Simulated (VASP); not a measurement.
# LiBe (Pm-3m) in VASP: notebook

One crystal, LiBe, is run at these levels: RPBE; tasks: single point.

Everything below comes from runs of VASP 6.6.1. Logs are shortened: lines on timing, memory, paths and dates and some standing lists are left out, and cuts for length are marked.

## (1) The crystal as given

The structure is cubic, space group Pm-3m (No. 221). The conventional cell has a = 2.811 Å, b = 2.811 Å, c = 2.811 Å, α = 90.00°, β = 90.00°, γ = 90.00°. Around Be (site symmetry m-3m) lie 8 Li at 2.43 Å. Li (site symmetry m-3m) has 8 Be at 2.43 Å as nearest neighbours.

The cell comes from a database or a generator and needn't be the stable form of this composition.

## (2) Single point, RPBE

INCAR reads:

```
SYSTEM = LiBe
PREC = Accurate
ENCUT = 520
EDIFF = 1E-6
ISMEAR = 0
SIGMA = 0.02
LREAL = .False.
LASPH = .True.
NELM = 80
ALGO = Normal
ISIF = 2
LWAVE = .False.
LCHARG = .False.
GGA = RP
NBANDS = 10
```

KPOINTS reads:

```
Automatic mesh
0
Gamma
  9 9 9
  0 0 0
```

POSCAR reads:

```
LiBe
1.0
    2.8111530000      0.0000000000      0.0000000000
    0.0000000000      2.8111530000      0.0000000000
    0.0000000000      0.0000000000      2.8111530000
Be Li
1 1
Direct
    0.5000000000      0.5000000000      0.5000000000
    0.0000000000      0.0000000000      0.0000000000
```

Potentials or basis: VASP PAW PBE potentials, release 64 (Be, Li_sv).

Command:

```sh
$ cat potpaw_PBE.64/Be/POTCAR potpaw_PBE.64/Li_sv/POTCAR > POTCAR
$ mpirun -np 1 vasp_std > vasp.out
```

OUTCAR:

```text
SYSTEM = LiBe
   PREC = Accurate
   ENCUT = 520
   EDIFF = 1E-6
   ISMEAR = 0
   LREAL = .False.
   LASPH = .True.
   NELM = 80
   ISIF = 2
   GGA = RP

 ion  position               nearest neighbor table
   1  0.500  0.500  0.500-   2 2.43   2 2.43   2 2.43   2 2.43   2 2.43   2 2.43   2 2.43   2 2.43

   2  0.000  0.000  0.000-   1 2.43   1 2.43   1 2.43   1 2.43   1 2.43   1 2.43   1 2.43   1 2.43

  LATTYP: Found a simple cubic cell.
 ALAT       =     2.8111530000

  Lattice vectors:

 A1 = (   2.8111530000,   0.0000000000,   0.0000000000)
 A2 = (   0.0000000000,   2.8111530000,   0.0000000000)
 A3 = (   0.0000000000,   0.0000000000,   2.8111530000)

Analysis of symmetry for initial positions (statically):
=====================================================================
 Subroutine PRICEL returns:
 Original cell was already a primitive cell.

 Routine SETGRP: Setting up the symmetry group for a
 simple cubic supercell.

 Subroutine GETGRP returns: Found 48 space group operations
 (whereof 48 operations were pure point group operations)
 out of a pool of 48 trial point group operations.

The static configuration has the point symmetry O_h .

Analysis of symmetry for dynamics (positions and initial velocities):
=====================================================================
 Subroutine PRICEL returns:
 Original cell was already a primitive cell.

 Routine SETGRP: Setting up the symmetry group for a
 simple cubic supercell.

 Subroutine GETGRP returns: Found 48 space group operations
 (whereof 48 operations were pure point group operations)
 out of a pool of 48 trial point group operations.

The dynamic configuration has the point symmetry O_h .

 Subroutine INISYM returns: Found 48 space group operations
 (whereof 48 operations are pure point group operations),
 and found     1 'primitive' translations

----------------------------------------------------------------------------------------

                                     Primitive cell

  volume of cell :      22.2154

  direct lattice vectors                    reciprocal lattice vectors
     2.811153000  0.000000000  0.000000000     0.355725925  0.000000000  0.000000000
     0.000000000  2.811153000  0.000000000     0.000000000  0.355725925  0.000000000
     0.000000000  0.000000000  2.811153000     0.000000000  0.000000000  0.355725925

  length of vectors
     2.811153000  2.811153000  2.811153000     0.355725925  0.355725925  0.355725925

  position of ions in fractional coordinates (direct lattice)
     0.500000000  0.500000000  0.500000000
     0.000000000  0.000000000  0.000000000

  ion indices of the primitive-cell ions
   primitive index   ion index
                 1           1
                 2           2

----------------------------------------------------------------------------------------

 KPOINTS: Automatic mesh

Automatic generation of k-mesh.
 Grid dimensions read from file:
 generate k-points for:    9    9    9

 Generating k-lattice:

  Cartesian coordinates                     Fractional coordinates (reciprocal lattice)
     0.039525103  0.000000000  0.000000000     0.111111111  0.000000000  0.000000000
     0.000000000  0.039525103  0.000000000     0.000000000  0.111111111  0.000000000
     0.000000000  0.000000000  0.039525103     0.000000000  0.000000000  0.111111111

  Length of vectors
     0.039525103  0.039525103  0.039525103

  Shift w.r.t. Gamma in fractional coordinates (k-lattice)
     0.000000000  0.000000000  0.000000000

 Subroutine IBZKPT returns following result:
 ===========================================

 Found     35 irreducible k-points:

 Following reciprocal coordinates:
            Coordinates               Weight
  0.000000  0.000000  0.000000      1.000000
  0.111111  0.000000  0.000000      6.000000
  0.222222  0.000000  0.000000      6.000000
  0.333333  0.000000  0.000000      6.000000
  0.444444  0.000000  0.000000      6.000000
  0.111111  0.111111  0.000000     12.000000
[... 16 lines left out ...]
  0.333333  0.333333  0.111111     24.000000
  0.444444  0.333333  0.111111     48.000000
 [... further k-points ...]
   k-points           NKPTS =     35   k-points in BZ     NKDIM =     35   number of bands    NBANDS=     10
   number of dos      NEDOS =    301   number of ions     NIONS =      2
   total plane-waves  NPLWV =  13824
   dimension x,y,z NGX =    24 NGY =   24 NGZ =   24
   dimension x,y,z NGXF=    48 NGYF=   48 NGZF=   48
   ions per type =               1   1
   NGX,Y,Z   is equivalent  to a cutoff of  14.19, 14.19, 14.19 a.u.
   NGXF,Y,Z  is equivalent  to a cutoff of  28.39, 28.39, 28.39 a.u.
 SYSTEM =  LiBe
   PREC   = accura    normal or accurate (medium, high low for compatibility)
   ISTART =      0    job   : 0-new  1-cont  2-samecut
   ICHARG =      2    charge: 1-file 2-atom 10-const
   ISPIN  =      1    spin polarized calculation?
   LNONCOLLINEAR =      F non collinear calculations
   LSORBIT =      F    spin-orbit coupling
   LASPH  =      T    aspherical Exc in radial PAW
   ENCUT  =  520.0 eV  38.22 Ry    6.18 a.u.   5.23  5.23  5.23*2*pi/ulx,y,z
   NELM   =     80;   NELMIN=  2; NELMDL= -5     # of ELM steps
   EDIFF  = 0.1E-05   stopping-criterion for ELM
   LREAL  =      F    real-space projection
   EDIFFG = 0.1E-04   stopping-criterion for IOM
   NSW    =      0    number of steps for IOM
   IBRION =     -1    ionic relax: 0-MD 1-quasi-New 2-CG
   NFREE  =      0    steps in history (QN), initial steepest desc. (CG)
   ISIF   =      2    stress and relaxation
   ISYM   =      2    0-nonsym 1-usesym 2-fastsym
   POTIM  = 0.5000    time-step for ionic-motion
   TEBEG  =    0.0;   TEEND  =   0.0 temperature during run
   PSTRESS=    0.0 pullay stress
   NELECT =       5.0000    total number of electrons
   NUPDOWN=      -1.0000    fix difference up-down
   EMIN   =  10.00;   EMAX   =-10.00  energy-range for DOS
   EFERMI =   0.00;   METHOD = LEGACY
   ISMEAR =     0;   SIGMA  =   0.02  broadening in eV -4-tet -1-fermi 0-gaus
   EFERMI_NEDOS =   21; number of points for ismear=-14 and -15
   IALGO  =     38    algorithm
   IMIX   =      4    mixing-type and parameters
     AMIX     =   0.40;   BMIX     =  1.00
     AMIX_MAG =   1.60;   BMIX_MAG =  1.00
  volume/ion in A,a.u.               =      11.11        74.96
  Fermi-wavevector in a.u.,A,eV,Ry     =   0.995819  1.881825 13.492288  0.991655
  Thomas-Fermi vector in A             =   2.127865
   LORBIT       =      0    0 simple, 1 ext, 2 COOP (PROOUT), +10 PAW based schemes
   GGA     = RP    functional components
   LHFCALC =     F    Hartree Fock is set to
   AEXX    =    0.0000 exact exchange contribution
   IVDW    =     0    specifies the selected vdW correction
   LEPSILON=     F    determine dielectric tensor
   LRPA    =     F    only Hartree local field effects (RPA)
 non-spin polarized calculation
 Gauss-broadening in eV      SIGMA  =   0.02
  energy-cutoff  :      520.00
  volume of cell :       22.22
 maximum number of plane-waves:       619
 NGX is ok and might be reduce to    24
   NGX = 11   NGY = 11   NGZ = 11

 number of electron       5.0000006 magnetization

 Free energy of the ion-electron system (eV)
  ---------------------------------------------------
  ext. energy  EPLUGINS =         0.00000000
  ---------------------------------------------------
  free energy    TOTEN  =        -4.55089863 eV

  energy without entropy =       -4.55048636  energy(sigma->0) =       -4.55069249

 E-fermi :   3.0676     XC(G=0):  -9.1134

 val. band max:        3.0516215188   @ k =   0.3333   0.1111   0.1111
 cond. band min:       3.0823248207   @ k =   0.4444   0.4444   0.3333
 fundamental gap:      0.0307033019
 Fermi energy:         3.0676387043

 k-point     1 :       0.0000    0.0000    0.0000
  band No.  band energies     occupation
      1     -41.8552      2.00000
      2      -3.5490      2.00000
      3       9.2524      0.00000
      4       9.2524      0.00000
      5       9.2524      0.00000
      6      13.6370      0.00000
      7      13.6370      0.00000
      8      21.8096      0.00000
      9      23.0907      0.00000
     10      23.0907      0.00000

 k-point     2 :       0.1111    0.0000    0.0000
  band No.  band energies     occupation
      1     -41.8530      2.00000
      2      -3.3894      2.00000
      3       7.5832      0.00000
      4       9.4539      0.00000
      5       9.4539      0.00000
      6      13.8691      0.00000
      7      15.5868      0.00000
      8      21.8360      0.00000
      9      22.2376      0.00000
     10      22.2376      0.00000

 k-point     3 :       0.2222    0.0000    0.0000
  band No.  band energies     occupation
      1     -41.8473      2.00000
      2      -2.9103      2.00000
      3       5.0754      0.00000
      4      10.0425      0.00000
      5      10.0425      0.00000
      6      14.5635      0.00000
      7      18.3840      0.00000
      8      20.2089      0.00000
      9      20.2089      0.00000
     10      22.0694      0.00000

 k-point     4 :       0.3333    0.0000    0.0000
  band No.  band energies     occupation
      1     -41.8410      2.00000
      2      -2.1200      2.00000
      3       2.8255      2.00000
      4      10.9447      0.00000
      5      10.9447      0.00000
      6      15.7096      0.00000
      7      17.9900      0.00000
      8      17.9900      0.00000
      9      19.3695      0.00000
     10      21.7282      0.00000
[... 222 lines left out ...]
 k-point    22 :       0.4444    0.2222    0.1111
  band No.  band energies     occupation
      1     -41.8274      2.00000
      2      -0.2604      2.00000
      3       1.6751      2.00000
      4       8.2767      0.00000
      5      11.5554      0.00000
      6      12.1160      0.00000
      7      16.0553      0.00000
      8      18.9389      0.00000
      9      20.5952      0.00000
     10      22.4852      0.00000

 k-point    23 :       0.3333    0.3333    0.1111
  band No.  band energies     occupation
      1     -41.8254      2.00000
      2      -0.4880      2.00000
      3       3.1548      0.00000
      4       6.2311      0.00000
      5      11.3267      0.00000
      6      12.0124      0.00000
      7      17.5123      0.00000
      8      17.6658      0.00000
      9      19.9751      0.00000
     10      23.6932      0.00000

 k-point    24 :       0.4444    0.3333    0.1111
  band No.  band energies     occupation
      1     -41.8214      2.00000
      2       0.5608      2.00000
      3       2.1138      2.00000
      4       6.2886      0.00000
      5      10.2785      0.00000
      6      12.3118      0.00000
      7      16.4472      0.00000
      8      17.7823      0.00000
      9      19.9233      0.00000
     10      24.1850      0.00000

 [... further k-points ...]
[... 5 lines left out ...]
  --------------------------------------------------------------------------------------
  -------------------------------------------------------------------------------------
  Total        0.3014718      0.3014718      0.3014718      0.0000000      0.0000000      0.0000000
  in kB       21.7422179     21.7422179     21.7422179      0.0000000      0.0000000      0.0000000
  external PRESSURE =      21.7422179 kB  Pullay stress =       0.0000000 kB

 VOLUME and BASIS-vectors are now :
 -----------------------------------------------------------------------------
  energy-cutoff  :      520.00
  volume of cell :       22.22
      direct lattice vectors                 reciprocal lattice vectors
     2.811153000  0.000000000  0.000000000     0.355725925  0.000000000  0.000000000
     0.000000000  2.811153000  0.000000000     0.000000000  0.355725925  0.000000000
     0.000000000  0.000000000  2.811153000     0.000000000  0.000000000  0.355725925

 POSITION                                       TOTAL-FORCE (eV/Angst)
 -----------------------------------------------------------------------------------
      1.40558      1.40558      1.40558         0.000000      0.000000      0.000000
      0.00000      0.00000      0.00000         0.000000      0.000000      0.000000
 -----------------------------------------------------------------------------------
    total drift:                                0.000000      0.000000      0.000000

  FREE ENERGIE OF THE ION-ELECTRON SYSTEM (eV)
  ---------------------------------------------------
  free  energy   TOTEN  =        -4.5508986272 eV

  energy  without entropy=       -4.5504863602  energy(sigma->0) =       -4.55069249
```

Wall time 4.6 s (1 thread of Intel Xeon 6975P-C (Granite Rapids), shared host); peak memory 0.13 GiB.

What came out:

```yaml
Free_energy: -4.5509 eV
Band_gap_on_the_k_mesh: none (metal or under the smearing width)
```

Caveat: the cutoff is under 1.25 times the usual one of these potentials, so pressure, stress and relaxed cells hold a basis-set (Pulay) error; the PAW data sets were made with another functional, which shifts forces and pressure a little.

## (3) Single point, RPBE

INCAR reads:

```
ALGO = Normal ; EDIFF = 1E-6
ENCUT = 520 ; GGA = RP
ISIF = 2 ; ISMEAR = 1
LASPH = T ; LCHARG = F
LREAL = F ; LWAVE = F
NBANDS = 10 ; NELM = 80
PREC = Accurate ; SIGMA = 0.1
```

KPOINTS reads:

```
k-points
0
Gamma
  9 9 9
```

POSCAR is that of step 2.

Potentials or basis: VASP PAW PBE potentials, release 64 (Be, Li_sv).

Command:

```sh
$ cat potpaw_PBE.64/Be/POTCAR potpaw_PBE.64/Li_sv/POTCAR > POTCAR
$ mpirun -np 1 vasp_std > vasp.out
```

OUTCAR:

```text
EDIFF = 1E-6
   ENCUT = 520
   GGA = RP
   ISIF = 2
   ISMEAR = 1
   LASPH = T
   LREAL = F
   NELM = 80
   PREC = Accurate

 ion  position               nearest neighbor table
   1  0.500  0.500  0.500-   2 2.43   2 2.43   2 2.43   2 2.43   2 2.43   2 2.43   2 2.43   2 2.43

   2  0.000  0.000  0.000-   1 2.43   1 2.43   1 2.43   1 2.43   1 2.43   1 2.43   1 2.43   1 2.43

  LATTYP: Found a simple cubic cell.
 ALAT       =     2.8111530000

  Lattice vectors:

[... 498 lines left out ...]

 [... further k-points ...]

------------------------ aborting loop because EDIFF is reached ----------------------------------------

  FORCE on cell =-STRESS in cart. coord.  units (eV):
  Direction    XX          YY          ZZ          XY          YZ          ZX
  --------------------------------------------------------------------------------------
  -------------------------------------------------------------------------------------
  Total        0.2994050      0.2994050      0.2994050     -0.0000000     -0.0000000     -0.0000000
  in kB       21.5931561     21.5931561     21.5931561     -0.0000000     -0.0000000     -0.0000000
  external PRESSURE =      21.5931561 kB  Pullay stress =       0.0000000 kB

 VOLUME and BASIS-vectors are now :
 -----------------------------------------------------------------------------
  energy-cutoff  :      520.00
  volume of cell :       22.22
      direct lattice vectors                 reciprocal lattice vectors
     2.811153000  0.000000000  0.000000000     0.355725925  0.000000000  0.000000000
     0.000000000  2.811153000  0.000000000     0.000000000  0.355725925  0.000000000
     0.000000000  0.000000000  2.811153000     0.000000000  0.000000000  0.355725925

 POSITION                                       TOTAL-FORCE (eV/Angst)
 -----------------------------------------------------------------------------------
      1.40558      1.40558      1.40558         0.000000      0.000000      0.000000
      0.00000      0.00000      0.00000         0.000000      0.000000      0.000000
 -----------------------------------------------------------------------------------
    total drift:                                0.000000      0.000000      0.000000

  FREE ENERGIE OF THE ION-ELECTRON SYSTEM (eV)
  ---------------------------------------------------
  free  energy   TOTEN  =        -4.5511536513 eV

  energy  without entropy=       -4.5507707258  energy(sigma->0) =       -4.55102601
```

OSZICAR:

```text
N       E                     dE             d eps       ncg     rms          rms(c)
DAV:   1     0.238160143688E+01    0.23816E+01   -0.15918E+03   700   0.412E+02
DAV:   2    -0.435866859675E+01   -0.67403E+01   -0.63923E+01   976   0.676E+01
DAV:   3    -0.455628232166E+01   -0.19761E+00   -0.19003E+00   926   0.832E+00
DAV:   4    -0.455806968278E+01   -0.17874E-02   -0.17857E-02   994   0.864E-01
DAV:   5    -0.455808582166E+01   -0.16139E-04   -0.16137E-04   888   0.631E-02    0.651E-01
DAV:   6    -0.455244529539E+01    0.56405E-02   -0.14850E-03   990   0.193E-01    0.412E-01
DAV:   7    -0.455123048824E+01    0.12148E-02   -0.44920E-03   808   0.406E-01    0.446E-02
DAV:   8    -0.455115467527E+01    0.75813E-04   -0.11524E-04   866   0.858E-02    0.123E-02
DAV:   9    -0.455115354847E+01    0.11268E-05   -0.83294E-06   800   0.216E-02    0.166E-03
DAV:  10    -0.455115365128E+01   -0.10281E-06   -0.51932E-07   770   0.564E-03
   1 F= -.45511537E+01 E0= -.45510260E+01  d E =-.382925E-03
```

stdout:

```text
POSCAR found type information on POSCAR BeLi
 POSCAR found :  2 types and       2 ions
 scaLAPACK will be used
 -----------------------------------------------------------------------------
|                                                                             |
|                                                                             |
|     You enforced a specific xc type in the INCAR file but a different       |
|     I HOPE YOU KNOW WHAT YOU ARE DOING!                                     |
|                                                                             |
 -----------------------------------------------------------------------------

 LDA part: xc-table for (Slater+PW92), standard interpolation
 POSCAR, INCAR and KPOINTS ok, starting setup
 FFT: planning ... GRIDC
 FFT: planning ... GRID_SOFT
 FFT: planning ... GRID
 WAVECAR not read
 entering main loop
```

It took 4.6 s on 1 thread of Intel Xeon 6975P-C (Granite Rapids), shared host; peak memory 0.13 GiB.

Results:

| Property | Result |
| --- | --- |
| Free energy | -4.5512 eV |
| Band gap on the k mesh | none (metal or under the smearing width) |

Caveat: the cutoff is under 1.25 times the usual one of these potentials, so pressure, stress and relaxed cells hold a basis-set (Pulay) error; the PAW data sets were made with another functional, which shifts forces and pressure a little.
